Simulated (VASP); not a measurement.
**AgBr: band edges, masses and strain**

Aim: the gap of AgBr, the masses at its band edges and their response to strain. The start is a computed cell from the Materials Project.

Program: VASP 6.6.1. Level of theory: LDA; plane waves and PAW (Ag, Br), in the first sound run; inputs show where later runs differ. Results are calculated unless marked as measured.

### 1. Set-up

The structure is cubic, space group F-43m (No. 216). The conventional cell has a = 6.240 Å, b = 6.240 Å, c = 6.240 Å, α = 90.00°, β = 90.00°, γ = 90.00°. Nearest to Ag lie 4 Br at 2.70 Å. Br has 4 Ag at 2.70 Å nearest. Farther neighbours and most contacts between anions are not listed.

### 2. Relaxation of the atoms

The cell is kept as given; the atoms are relaxed first, so that no residual force shifts the band edges.

The input, INCAR:

```
SYSTEM = AgBr
PREC = Accurate
ENCUT = 400
EDIFF = 1E-06
NELM = 100
ISMEAR = 0
SIGMA = 0.02
LREAL = .FALSE.
ALGO = Normal
GGA = CA
NBANDS = 15
LASPH = .TRUE.
LORBIT = 11
LWAVE = .FALSE.
LCHARG = .FALSE.
KPAR = 4
IBRION = 2
NSW = 40
ISIF = 2
EDIFFG = -0.005
```

The input, POSCAR:

```
AgBr
1.0
    0.0000000000      3.1198960000      3.1198960000
    3.1198960000      0.0000000000      3.1198960000
    3.1198960000      3.1198960000      0.0000000000
Ag Br
1 1
Direct
    0.0000000000      0.0000000000      0.0000000000
    0.7500000000      0.7500000000      0.7500000000
```

The input, KPOINTS:

```
Automatic mesh
0
Gamma
8 8 8
0 0 0
```

Potentials, in the order of the species: Ag and Br (LDA family, release 64).

The run is started by

```sh
$ mpirun -np 4 vasp_std
```

The log of the run:

```text
[banner, memory and clock lines left out]
running    4 mpi-ranks, on    1 nodes
 distrk:  each k-point on    1 cores,    4 groups
 distr:  one band on    1 cores,    1 groups

 POSCAR found type information on POSCAR AgBr
 POSCAR found :  2 types and       2 ions
 LDA part: xc-table for (Slater(with rela. corr.)+CA(PZ))
 , standard interpolation
 POSCAR, INCAR and KPOINTS ok, starting setup
 FFT: planning ... GRIDC
 FFT: planning ... GRID_SOFT
 FFT: planning ... GRID
 WAVECAR not read
 entering main loop
       N       E                     dE             d eps       ncg     rms          rms(c)
DAV:   1     0.787590393253E+02    0.78759E+02   -0.70510E+03   926   0.824E+02
DAV:   2    -0.342892115842E+01   -0.82188E+02   -0.77651E+02  1024   0.191E+02
DAV:   3    -0.636967779888E+01   -0.29408E+01   -0.29335E+01  1031   0.378E+01
DAV:   4    -0.638919454113E+01   -0.19517E-01   -0.19516E-01  1136   0.335E+00
DAV:   5    -0.638941202495E+01   -0.21748E-03   -0.21748E-03  1108   0.342E-01    0.515E+00
DAV:   6    -0.628654134146E+01    0.10287E+00   -0.21543E-01  1045   0.667E+00    0.371E+00
DAV:   7    -0.628107749954E+01    0.54638E-02   -0.52953E-02   968   0.147E+00    0.153E+00
DAV:   8    -0.627930036558E+01    0.17771E-02   -0.28508E-03  1108   0.574E-01    0.246E-01
DAV:   9    -0.627919853044E+01    0.10184E-03   -0.45493E-04  1066   0.273E-01    0.358E-02
DAV:  10    -0.627920678838E+01   -0.82579E-05   -0.17168E-05  1108   0.499E-02    0.142E-02
DAV:  11    -0.627920975161E+01   -0.29632E-05   -0.40668E-06  1024   0.140E-02    0.372E-03
DAV:  12    -0.627920953384E+01    0.21777E-06   -0.49882E-07   645   0.806E-03
   1 F= -.62792095E+01 E0= -.62792095E+01  d E =-.627921E+01
 curvature:   0.00 expect dE= 0.000E+00 dE for cont linesearch  0.000E+00
 trial: gam= 0.00000 g(F)=  0.560E-48 g(S)=  0.000E+00 ort = 0.000E+00 (trialstep = 0.100E+01)
 search vector abs. value=  0.100E-09
 reached required accuracy - stopping structural energy minimisation
```

It took 18 s on 4 MPI ranks of AMD EPYC 7R43, shared host; peak memory 0.49 GiB; 66 s of CPU time.

The logs omit lines about the potential files and the build; timing stands in the text.

From OUTCAR (step 2):

```text
ion  position               nearest neighbor table
   1  0.000  0.000  0.000-   2 2.70   2 2.70   2 2.70   2 2.70
   2  0.750  0.750  0.750-   1 2.70   1 2.70   1 2.70   1 2.70

  LATTYP: Found a face centered cubic cell.
 ALAT       =     6.2397920000

 Subroutine GETGRP returns: Found 24 space group operations
 (whereof 24 operations were pure point group operations)

The static configuration has the point symmetry T_d .

 Found     29 irreducible k-points:

   k-points           NKPTS =     29   k-points in BZ     NKDIM =     29   number of bands    NBANDS=     15

   dimension x,y,z NGX =    30 NGY =   30 NGZ =   30
   dimension x,y,z NGXF=    60 NGYF=   60 NGZF=   60

   ENCUT  =  400.0 eV  29.40 Ry    5.42 a.u.   7.20  7.20  7.20*2*pi/ulx,y,z

   NELECT =      18.0000    total number of electrons

 k-points in reciprocal lattice and weights: Automatic mesh
   0.00000000  0.00000000  0.00000000       0.002
   0.12500000  0.00000000  0.00000000       0.016
   0.25000000  0.00000000  0.00000000       0.016
   0.37500000  0.00000000  0.00000000       0.016
   0.50000000  0.00000000  0.00000000       0.008
   0.12500000  0.12500000  0.00000000       0.012
   0.25000000  0.12500000  0.00000000       0.047
   0.37500000  0.12500000  0.00000000       0.047
   0.50000000  0.12500000  0.00000000       0.047
[...]
-0.37500000  0.50000000  0.12500000       0.023
  -0.25000000  0.50000000  0.25000000       0.012

 average (electrostatic) potential at core
       1 -76.1350       2 -70.1129

 E-fermi :   1.3461

 k-point     1 :       0.0000    0.0000    0.0000
  band No.  band energies     occupation
    ...
      5      -1.2430      2.00000
      6      -1.2430      2.00000
      7       1.2192      2.00000
      8       1.2192      2.00000
      9       1.2192      2.00000
     10       2.0315      0.00000
     11       8.2799      0.00000
     12       8.2799      0.00000
     13       8.2799      0.00000
     14      12.0540      0.00000
    ...

 k-point     2 :       0.1250    0.0000    0.0000
  band No.  band energies     occupation
    ...
      5      -1.2472      2.00000
      6      -1.2472      2.00000
      7       0.6436      2.00000
      8       1.1320      2.00000
      9       1.1320      2.00000
     10       2.6710      0.00000
     11       7.8696      0.00000
     12       8.4316      0.00000
     13       8.4316      0.00000
     14      12.2921      0.00000
    ...

 k-point     3 :       0.2500    0.0000    0.0000
  band No.  band energies     occupation
    ...
      5      -1.2440      2.00000
      6      -1.2440      2.00000
      7      -0.1558      2.00000
      8       0.9185      2.00000
      9       0.9185      2.00000
     10       3.5529      0.00000
     11       7.4421      0.00000
     12       8.6794      0.00000
     13       8.6794      0.00000
     14      12.0205      0.00000
    ...

  Total       -1.3810824     -1.3810824     -1.3810824     -0.0000000      0.0000000      0.0000000
  in kB      -36.4317322    -36.4317322    -36.4317322     -0.0000000      0.0000000      0.0000000
  external PRESSURE =     -36.4317322 kB  Pullay stress =       0.0000000 kB

  energy-cutoff  :      400.00
  volume of cell :       60.74
      direct lattice vectors                 reciprocal lattice vectors
     0.000000000  3.119896000  3.119896000    -0.160261752  0.160261752  0.160261752
     3.119896000  0.000000000  3.119896000     0.160261752 -0.160261752  0.160261752
     3.119896000  3.119896000  0.000000000     0.160261752  0.160261752 -0.160261752

 POSITION                                       TOTAL-FORCE (eV/Angst)
 -----------------------------------------------------------------------------------
      0.00000      0.00000      0.00000        -0.000000      0.000000      0.000000
      4.67984      4.67984      4.67984         0.000000     -0.000000     -0.000000
 -----------------------------------------------------------------------------------
    total drift:                               -0.000000     -0.000000     -0.000000

  FREE ENERGIE OF THE ION-ELECTRON SYSTEM (eV)
  ---------------------------------------------------
  free  energy   TOTEN  =        -6.2792095338 eV

  energy  without entropy=       -6.2792095338  energy(sigma->0) =       -6.27920953

 reached required accuracy - stopping structural energy minimisation

 total charge
# of ion       s       p       d       tot
------------------------------------------
    1        0.265   0.191   9.318   9.775
    2        1.607   3.177   0.030   4.815
--------------------------------------------------
tot          1.873   3.369   9.348  14.589

[... 3 further parts left out ...]
```

CONTCAR:

```
AgBr
   1.00000000000000
     0.0000000000000000    3.1198959999999998    3.1198959999999998
     3.1198959999999998    0.0000000000000000    3.1198959999999998
     3.1198959999999998    3.1198959999999998    0.0000000000000000
  Ag              Br
     1     1
Direct
     0.0000000000000000    0.0000000000000000    0.0000000000000000
     0.7500000000000000    0.7500000000000000    0.7500000000000000
```

The gap is read on the k-mesh alone, so it is an upper bound where the band edges lie off the mesh. The run keeps the 24 symmetry operations of its start, so it cannot find a distortion of lower symmetry.

The forces vanish from the start, and no atom moves.

Numbers from this step:

| Property | Result |
| --- | --- |
| SCF cycles | 12 |
| electrons | 18 |
| bands | 15 |
| irreducible k-points | 29 |
| symmetry operations | 24 |
| free energy (TOTEN) | -6.279 eV |
| Fermi energy | 1.346 eV |
| pressure | -3.643 GPa |
| metallic | no |
| valence top at k | 0, 0, 0 |
| conduction bottom at k | 0, 0, 0 |
| least direct gap at k | 0, 0, 0 |
| gap on the k-mesh | 0.8123 eV |
| least direct gap on the k-mesh | 0.8123 eV |

### 3. Bands on a dense mesh

A dense even mesh and a path are solved together, since either alone can miss a band edge.

Changes to INCAR since step 2:

```diff
@@ -10,3 +10,3 @@
 GGA = CA
-NBANDS = 15
+NBANDS = 21
 LASPH = .TRUE.
@@ -16,5 +16,2 @@
 KPAR = 4
-IBRION = 2
-NSW = 40
 ISIF = 2
-EDIFFG = -0.005
```

POSCAR is that of step 2.

The input, KPOINTS:

```
Automatic mesh
0
Gamma
12 12 12
0 0 0
```

The input, KPOINTS_OPT:

```
Line mode
24
Line-mode
Reciprocal
  0.00000000   0.00000000   0.00000000 GAMMA
  0.50000000   0.00000000   0.50000000 X

  0.50000000   0.00000000   0.50000000 X
  0.50000000   0.25000000   0.75000000 W

  0.50000000   0.25000000   0.75000000 W
  0.37500000   0.37500000   0.75000000 K

  0.37500000   0.37500000   0.75000000 K
  0.00000000   0.00000000   0.00000000 GAMMA

  0.00000000   0.00000000   0.00000000 GAMMA
  0.50000000   0.50000000   0.50000000 L

  0.50000000   0.50000000   0.50000000 L
  0.62500000   0.25000000   0.62500000 U

  0.62500000   0.25000000   0.62500000 U
  0.50000000   0.25000000   0.75000000 W

  0.50000000   0.25000000   0.75000000 W
  0.50000000   0.50000000   0.50000000 L

  0.50000000   0.50000000   0.50000000 L
  0.37500000   0.37500000   0.75000000 K

  0.62500000   0.25000000   0.62500000 U
  0.50000000   0.00000000   0.50000000 X
```

The run is started by

```sh
$ mpirun -np 4 vasp_std
```

The log of the run:

```text
[... set-up lines as in an earlier step ...]
 entering main loop
       N       E                     dE             d eps       ncg     rms          rms(c)
DAV:   1     0.833927736580E+02    0.83393E+02   -0.66665E+03  3192   0.590E+02
DAV:   2    -0.288287537405E+01   -0.86276E+02   -0.79816E+02  3473   0.157E+02
DAV:   3    -0.636390477790E+01   -0.34810E+01   -0.34583E+01  3605   0.314E+01
DAV:   4    -0.638923718239E+01   -0.25332E-01   -0.25329E-01  3394   0.289E+00
DAV:   5    -0.638955173698E+01   -0.31455E-03   -0.31455E-03  3659   0.325E-01    0.516E+00
DAV:   6    -0.628776180832E+01    0.10179E+00   -0.13290E-01  3327   0.477E+00    0.375E+00
DAV:   7    -0.628107697569E+01    0.66848E-02   -0.30617E-02  3589   0.907E-01    0.153E+00
DAV:   8    -0.627943092663E+01    0.16460E-02   -0.20925E-03  3484   0.333E-01    0.195E-01
DAV:   9    -0.627935543812E+01    0.75489E-04   -0.23219E-04  3537   0.150E-01    0.355E-02
DAV:  10    -0.627936068026E+01   -0.52421E-05   -0.95388E-06  3512   0.343E-02    0.147E-02
DAV:  11    -0.627936408610E+01   -0.34058E-05   -0.44846E-06  3460   0.111E-02    0.411E-03
DAV:  12    -0.627936394558E+01    0.14052E-06   -0.17792E-07  2110   0.354E-03
   1 F= -.62793639E+01 E0= -.62793639E+01  d E =-.204911E-40
 Start KPOINTS_OPT (optional k-point list driver)
k-point batch [1-72\240]
       N       E                     dE             ncg
DAV:   1     0.310970229967E+04   -0.28127E+05     3088
DAV:   2    -0.321267436554E+04   -0.63224E+04     3490
DAV:   3    -0.346535170302E+04   -0.25268E+03     3618
DAV:   4    -0.346722725618E+04   -0.18756E+01     3510
DAV:   5    -0.346725260862E+04   -0.25352E-01     3713
DAV:   6    -0.346725316746E+04   -0.55883E-03     3570
DAV:   7    -0.346725318182E+04   -0.14362E-04     3659
DAV:   8    -0.346725318219E+04   -0.37300E-06     2575
[...]
k-point batch [217-240\240]
       N       E                     dE             ncg
DAV:   1     0.244545656652E+05   -0.11508E+05     1056
DAV:   2     0.224259982476E+05   -0.20286E+04     1144
DAV:   3     0.223496159915E+05   -0.76382E+02     1211
DAV:   4     0.223490500280E+05   -0.56596E+00     1153
DAV:   5     0.223490423400E+05   -0.76880E-02     1224
DAV:   6     0.223490421719E+05   -0.16811E-03     1168
DAV:   7     0.223490421676E+05   -0.43143E-05     1179
DAV:   8     0.223490421674E+05   -0.12137E-06      880
```

It took 2.5 min on 4 MPI ranks; peak memory 0.7 GiB.

OUTCAR, selected parts (step 3):

```text
The static configuration has the point symmetry T_d .

 Found     72 irreducible k-points:

   k-points           NKPTS =     72   k-points in BZ     NKDIM =     72   number of bands    NBANDS=     21

   NELECT =      18.0000    total number of electrons

 E-fermi :   1.4010

 k-point     1 :       0.0000    0.0000    0.0000
  band No.  band energies     occupation
    ...
      5      -1.2432      2.00000
      6      -1.2432      2.00000
      7       1.2189      2.00000
      8       1.2189      2.00000
      9       1.2189      2.00000
     10       2.0315      0.00000
     11       8.2798      0.00000
     12       8.2798      0.00000
     13       8.2798      0.00000
     14      12.0540      0.00000
    ...

 k-point     2 :       0.0833    0.0000    0.0000
  band No.  band energies     occupation
    ...
      5      -1.2455      2.00000
      6      -1.2455      2.00000
      7       0.8999      2.00000
      8       1.1790      2.00000
      9       1.1790      2.00000
     10       2.3812      0.00000
     11       8.0659      0.00000
     12       8.3519      0.00000
     13       8.3519      0.00000
     14      12.4177      0.00000
    ...

  Total       -1.3815859     -1.3815859     -1.3815859      0.0000000      0.0000000     -0.0000000
  in kB      -36.4450141    -36.4450141    -36.4450141      0.0000000      0.0000000     -0.0000000
  external PRESSURE =     -36.4450141 kB  Pullay stress =       0.0000000 kB

 POSITION                                       TOTAL-FORCE (eV/Angst)
 -----------------------------------------------------------------------------------
      0.00000      0.00000      0.00000        -0.000000     -0.000000     -0.000000
      4.67984      4.67984      4.67984         0.000000      0.000000      0.000000
 -----------------------------------------------------------------------------------
    total drift:                               -0.000000     -0.000000     -0.000000

  FREE ENERGIE OF THE ION-ELECTRON SYSTEM (eV)
  ---------------------------------------------------
  free  energy   TOTEN  =        -6.2793639456 eV

  energy  without entropy=       -6.2793639456  energy(sigma->0) =       -6.27936395

 total charge
# of ion       s       p       d       tot
------------------------------------------
    1        0.265   0.191   9.318   9.775
    2        1.607   3.177   0.030   4.815
--------------------------------------------------
tot          1.873   3.368   9.348  14.589

[... 6 parts as in an earlier step ...]

[... 6 further parts left out ...]
```

This step gave:

| Property | Result |
| --- | --- |
| bands | 21 |
| irreducible k-points | 72 |
| Fermi energy | 1.401 eV |
| pressure | -3.645 GPa |
| least gap on mesh and path | 0.8125 eV |
| least direct gap on mesh and path | 0.8126 eV |

The electronic bands at the labelled points (eV, zero at the valence-band top; v1 is the highest filled band, c1 the lowest empty one):

```csv
point,v4,v3,v2,v1,c1,c2,c3,c4
Γ,-2.46,0.00,0.00,0.00,0.81,7.06,7.06,7.06
0.48 of the way,-2.41,-1.11,-0.69,-0.69,2.83,5.50,8.07,8.07
X,-2.34,-2.04,-1.52,-1.52,4.08,4.71,8.23,10.04
0.48 of the way,-2.33,-2.20,-1.68,-1.36,4.59,4.88,8.08,8.58
W,-2.25,-2.17,-1.92,-1.24,5.09,5.62,6.94,7.89
0.48 of the way,-2.33,-2.20,-1.75,-1.22,4.87,5.37,7.39,8.16
K,-2.41,-2.22,-1.60,-1.20,4.57,5.29,7.82,8.91
0.52 of the way,-2.42,-1.44,-0.85,-0.30,2.88,6.15,7.03,7.65
Γ,-2.46,0.00,0.00,0.00,0.81,7.06,7.06,7.06
0.48 of the way,-2.46,-1.31,-0.28,-0.28,2.26,6.24,7.45,7.45
L,-2.41,-2.33,-0.62,-0.62,3.04,6.64,7.47,7.47
0.48 of the way,-2.42,-2.27,-1.12,-0.81,3.82,6.14,7.15,7.94
U,-2.41,-2.22,-1.60,-1.20,4.57,5.29,7.82,8.91
0.48 of the way,-2.34,-2.21,-1.72,-1.22,4.83,5.36,7.45,8.20
W,-2.25,-2.17,-1.92,-1.24,5.09,5.62,6.94,7.89
0.52 of the way,-2.41,-2.25,-1.23,-0.88,4.04,6.09,6.92,8.19
L,-2.41,-2.33,-0.62,-0.62,3.04,6.64,7.47,7.47
0.48 of the way,-2.42,-2.27,-1.12,-0.81,3.82,6.14,7.15,7.94
K,-2.41,-2.22,-1.60,-1.20,4.57,5.29,7.82,8.91
jump to U,-2.41,-2.22,-1.60,-1.20,4.57,5.29,7.82,8.91
0.52 of the way,-2.36,-2.18,-1.55,-1.44,4.31,4.82,8.15,9.55
X,-2.34,-2.04,-1.52,-1.52,4.08,4.71,8.23,10.04
```

Of the projections kept (Ag, Br), the largest for each band there; the rest of the weight can lie on other orbitals:

```csv
point,v4,v3,v2,v1,c1,c2,c3,c4
Γ,Ag 1.00,Ag 0.54,Ag 0.54,Ag 0.54,Ag 0.71,Ag 0.70,Ag 0.70,Ag 0.70
X,Ag 1.00,Ag 0.90,Ag 0.70,Ag 0.70,Ag 0.73,Ag 0.68,Br 0.77,Ag 0.56
W,Ag 0.96,Ag 0.99,Ag 0.69,Ag 0.76,Ag 0.58,Br 0.52,Ag 0.70,Br 0.71
K,Ag 1.00,Ag 0.98,Ag 0.79,Ag 0.66,Ag 0.69,Ag 0.52,Br 0.70,Ag 0.53
Γ,Ag 1.00,Ag 0.54,Ag 0.54,Ag 0.54,Ag 0.71,Ag 0.70,Ag 0.70,Ag 0.70
L,Ag 1.00,Ag 0.99,Ag 0.58,Ag 0.58,Ag 0.73,Br 0.72,Ag 0.66,Ag 0.66
```

At this level the gap is 0.81 eV. At -3.6 GPa the cell is away from the equilibrium volume of this level: left free, it would shrink.

(Continued in part 2 of 6.)

[Lines on the potential files, build, host, timing and source positions are cut from VASP's logs without a mark.]

[Logs are printed without paths, hosts, clocks, repeated set-up lines and the standing remarks that a program may print on its own settings, such as how far it seeks lower states.]

[Hosts, paths, dates, database ids (printed as entryN), source tags and the programs' standing remarks are cut or masked in the printed files.]

[In band tables of VASP the shares of atoms and orbitals are scaled to a sum of 1 inside the atoms' spheres.]
